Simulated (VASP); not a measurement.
# CuSi16Ni16 (a cell with a defect) in VASP: notebook, part 2 of 2

VASP 6.6.1. The steps go on from the part before.

**3. Single point, PBE**

The input, INCAR:

```
SYSTEM = CuSi16Ni16
ALGO = Normal ; EDIFF = 1E-6
ENCUT = 520 ; GGA = PE
ISIF = 2 ; ISMEAR = 1
LASPH = .TRUE. ; LCHARG = .FALSE.
LREAL = Auto ; LWAVE = .FALSE.
NBANDS = 140 ; NELM = 80
PREC = Accurate ; SIGMA = 0.1
```

The input, KPOINTS:

```
k-points
0
G
  1 1 1
  0 0 0
```

The input, POSCAR:

```
CuSi16Ni16
1.0
   -5.1384089300      3.3970617500      5.5985038700
    5.1384089300     -3.3970617500      5.5985038700
    5.1384089300      3.3970617500     -5.5985038700
Si Ni Cu
16 16 1
Direct
    0.1769337988      0.2031250797      0.7906425011
    0.1565874435      0.7128650722      0.2434675952
    0.6605920769      0.2040487412      0.2751336790
    0.7012983624      0.7145579181      0.8081894683
    0.3395252138      0.3002994031      0.2128046388
    0.2313284421      0.7395416343      0.7574894969
    0.8269589077      0.2955191749      0.7172046287
    0.8420877953      0.7971020256      0.2075012509
    0.3357843761      0.1171835355      0.5404212761
    0.3373258692      0.6061377707      0.0481494423
    0.8295454231      0.1189348275      0.0351721385
    0.8046878871      0.6056879769      0.5108659025
    0.1620928080      0.3711788712      0.4551631327
    0.1846219916      0.9093130131      0.9752816974
    0.6614395795      0.3649388324      0.9488116173
    0.6682749850      0.8801578545      0.4598921969
    0.4630738170      0.0819002433      0.8691069076
    0.4698333115      0.6085017879      0.3914769513
    0.9702720725      0.1016119467      0.3837574966
    0.9676821331      0.5954733534      0.8628308836
    0.0327853901      0.4012231511      0.1224972802
    0.0153244033      0.9037427369      0.5993602968
    0.5261368521      0.4014700503      0.6164180490
    0.5543766467      0.9043918332      0.1379740012
    0.0326547461      0.4121983937      0.6280018924
    0.0422668421      0.9296521314      0.1309330406
    0.5289230773      0.4046703796      0.1196109884
    0.5546292715      0.9331993490      0.6336543427
    0.4716785731      0.0941647561      0.3705011404
    0.4782884327      0.5811390743      0.8809348198
    0.9752712175      0.0951027666      0.8731555797
    0.9398623788      0.5770626787      0.3445345131
    0.3364681001      0.6961119954      0.5806389950
```

Potentials or basis: VASP PAW PBE potentials, release 64 (Si, Ni, Cu).

The run is started by

```console
$ cat potpaw_PBE.64/Si/POTCAR potpaw_PBE.64/Ni/POTCAR potpaw_PBE.64/Cu/POTCAR > POTCAR
$ mpirun -np 1 vasp_gam > vasp.out
```

Run time: 7.9 min. Hardware: 1 thread of Intel Xeon 8259CL, shared host; peak memory 0.56 GiB.

The run converged. Its results:

* Free energy: -190.4525 eV
* Pressure: 5.8 GPa
* Largest force: 0.759 eV/Å
* Band gap on the k mesh: zero (an odd number of electrons rules out a gap without spin polarisation)

Forces on the atoms (eV/Å):
```
Si   0.021  0.010 -0.017
Si   0.045 -0.041  0.062
Si   0.019 -0.032 -0.010
Si  -0.096  0.112  0.096
Si   0.027 -0.025 -0.039
Si   0.095 -0.023  0.107
Si   0.028 -0.012 -0.013
Si   0.012 -0.013  0.015
Si   0.024 -0.009 -0.014
Si   0.030 -0.056  0.069
Si   0.016 -0.060 -0.014
Si   0.036  0.052  0.028
Si  -0.020 -0.013 -0.034
Si   0.015 -0.015  0.046
Si   0.000 -0.011 -0.053
Si   0.054  0.004  0.040
Ni  -0.034 -0.043 -0.111
Ni  -0.027 -0.021  0.059
Ni   0.026 -0.024 -0.028
Ni   0.011  0.011  0.043
Ni   0.049 -0.023 -0.031
Ni  -0.010 -0.025  0.043
Ni   0.016 -0.012 -0.047
Ni   0.024  0.020  0.018
Ni   0.028 -0.004  0.005
Ni   0.080  0.007  0.038
Ni   0.066 -0.010 -0.024
Ni   0.030 -0.065 -0.025
Ni   0.015 -0.007  0.000
Ni   0.002  0.013  0.000
Ni   0.015 -0.029 -0.017
Ni   0.034 -0.020  0.011
Cu  -0.633  0.365 -0.204
```

Stress tensor (GPa, compression positive):
```
 6.56  0.44 -2.34
 0.44 -0.94 -0.34
-2.34 -0.34 11.77
```

Levels at points of the mesh, in eV from the Fermi level:
```csv
k point,band 113,band 114,band 115,band 116,band 117,band 118,band 119,band 120,band 121,band 122
"(0.00, 0.00, 0.00)",-1.22,-1.01,-0.86,-0.16,-0.09,0.00,0.23,0.34,0.38,0.40
```

Caveat: the k points lie up to 1.08 Å⁻¹ apart, too coarse for converged energies and pressures of a metal; an odd number of electrons without spin polarisation forces a metal; a magnetic or distorted state may lie lower. Spin polarisation is off, so any magnetic state and its effect on volume and gap are missing.

**4. Single point, PBE**

The input, INCAR:

```
SYSTEM = CuSi16Ni16
PREC     = Accurate       ! precision mode
ENCUT    = 520            ! plane-wave cutoff, eV
EDIFF    = 1E-6           ! SCF threshold, eV
ISMEAR   = 1              ! smearing method
SIGMA    = 0.1            ! smearing width, eV
LREAL    = Auto         
LASPH    = .True.         ! aspherical terms in the spheres
NELM     = 80             ! most SCF steps
ALGO     = Normal         ! electronic algorithm
ISIF     = 2              ! what is computed and relaxed
LWAVE    = .False.        ! write WAVECAR
LCHARG   = .False.        ! write CHGCAR
GGA      = PE             ! functional
NBANDS   = 140            ! bands
```

The input, KPOINTS:

```
regular mesh
0
Gamma
  1 1 1
  0 0 0
```

The input, POSCAR:

```
CuSi16Ni16
1.0
   -5.1384089300      3.3970617500      5.5985038700
    5.1384089300     -3.3970617500      5.5985038700
    5.1384089300      3.3970617500     -5.5985038700
Si Ni Cu
16 16 1
Direct
    0.1662809646      0.1992361001      0.7850068167
    0.1868585150      0.6927617109      0.2579135913
    0.6732502448      0.2087137442      0.2875369640
    0.6608958263      0.7036677109      0.7948482929
    0.3293862404      0.2890198100      0.2052281632
    0.3427028499      0.7848344718      0.7598108634
    0.8358040921      0.2890297032      0.7116551937
    0.7770327206      0.7848351254      0.1942058460
    0.3474554482      0.1463557194      0.5509451818
    0.3307372154      0.6185986700      0.0399363176
    0.8317606821      0.1187486971      0.0390099646
    0.8267715863      0.6080296767      0.5332791568
    0.1612850315      0.3774555544      0.4500979751
    0.1649130477      0.8779755881      0.9678871694
    0.6794032902      0.3774828711      0.9681951447
    0.6621648429      0.8780276601      0.4651520743
    0.4745020730      0.1014038248      0.8846174822
    0.4741268604      0.5903872874      0.3873900289
    0.9688283539      0.1014044896      0.3789135036
    0.9550267250      0.5903871768      0.8682720997
    0.0350839536      0.3999489840      0.1169113392
    0.0148128156      0.8912571312      0.6285341915
    0.5377162954      0.4022247134      0.6165188871
    0.5243422537      0.9099572975      0.1376354480
    0.0344831758      0.4104421704      0.6327744617
    0.0235092131      0.9102585017      0.1202439403
    0.5297100256      0.4104315728      0.1279972995
    0.5419880930      0.9102207384      0.6387761526
    0.4687001356      0.0918620607      0.3752062469
    0.4572777638      0.5607313495      0.8554881932
    0.9665157161      0.0862666533      0.8717538261
    0.9624687942      0.5804243640      0.3699710431
    0.1614495848      0.8814294674      0.4719057932
```

The run is started by

```console
$ cat potpaw_PBE.64/Si/POTCAR potpaw_PBE.64/Ni/POTCAR potpaw_PBE.64/Cu/POTCAR > POTCAR
$ mpirun -np 1 vasp_gam > vasp.out
```

Run time: 6.9 min. Hardware: 1 thread of Intel Xeon 8259CL, shared host; peak memory 0.59 GiB.

It converged, with:

| Item | Value |
| --- | --- |
| Free energy | -191.5656 eV |
| Pressure | 5.4 GPa |
| Largest force | 0.032 eV/Å |
| Band gap on the k mesh | zero (an odd number of electrons rules out a gap without spin polarisation) |

Forces in eV/Å, atoms in the order of the input:
```
Si   0.002 -0.002  0.001
Si  -0.017  0.001  0.011
Si   0.008 -0.001 -0.004
Si   0.000 -0.001  0.006
Si  -0.001 -0.003  0.001
Si   0.007  0.013  0.000
Si   0.001  0.003  0.001
Si   0.005 -0.014 -0.004
Si   0.003  0.000  0.000
Si   0.015  0.001 -0.009
Si  -0.007  0.000  0.002
Si  -0.003 -0.002 -0.025
Si  -0.006  0.007  0.003
Si   0.001  0.015  0.007
Si  -0.008 -0.007  0.002
Si  -0.001 -0.015  0.006
Ni   0.005  0.004 -0.002
Ni   0.004  0.008  0.000
Ni   0.006 -0.005 -0.004
Ni   0.005 -0.007 -0.001
Ni  -0.011 -0.001 -0.006
Ni  -0.019 -0.001 -0.003
Ni   0.000  0.000  0.016
Ni  -0.009  0.001 -0.020
Ni   0.014  0.000  0.011
Ni   0.020  0.005 -0.009
Ni   0.014  0.000  0.012
Ni   0.019 -0.005 -0.006
Ni  -0.031 -0.001  0.007
Ni  -0.003  0.000 -0.018
Ni  -0.013  0.001 -0.009
Ni  -0.010  0.001  0.012
Cu   0.009  0.003  0.020
```

Stress tensor (GPa, compression positive):
```
 6.12  0.00 -0.55
 0.00 -2.00  0.00
-0.55  0.00 12.18
```

Levels at points of the mesh, in eV from the Fermi level:
```csv
k point,band 113,band 114,band 115,band 116,band 117,band 118,band 119,band 120,band 121,band 122
"(0.00, 0.00, 0.00)",-1.31,-1.19,-0.90,-0.28,-0.15,0.00,0.20,0.21,0.40,0.47
```

Caveat: the k points lie up to 1.08 Å⁻¹ apart, too coarse for converged energies and pressures of a metal; an odd number of electrons without spin polarisation forces a metal; a magnetic or distorted state may lie lower. Spin polarisation is off, so any magnetic state and its effect on volume and gap are missing.

**5. Overview**

```csv
cell,gap on the mesh (eV),pressure (GPa),largest force (eV/Å)
"as given, atomic positions A",none,5.4,0.03
"as given, atomic positions B",none,5.8,0.76
"as given, atomic positions C",none,5.4,0.03
```

Alike in all rows: task single point; level PBE; potentials or basis VASP PAW PBE potentials, release 64 (Si, Ni, Cu); no spin polarisation; k mesh 1 × 1 × 1; cutoff (eV) 520; smearing methfessel-paxton 0.1 eV.

Caveats: all runs use coarse meshes; an odd number of electrons without spin polarisation forces a metal; a magnetic or distorted state may lie lower.

Total energies depend on the potentials used, so only differences within one code and one set of settings carry meaning.
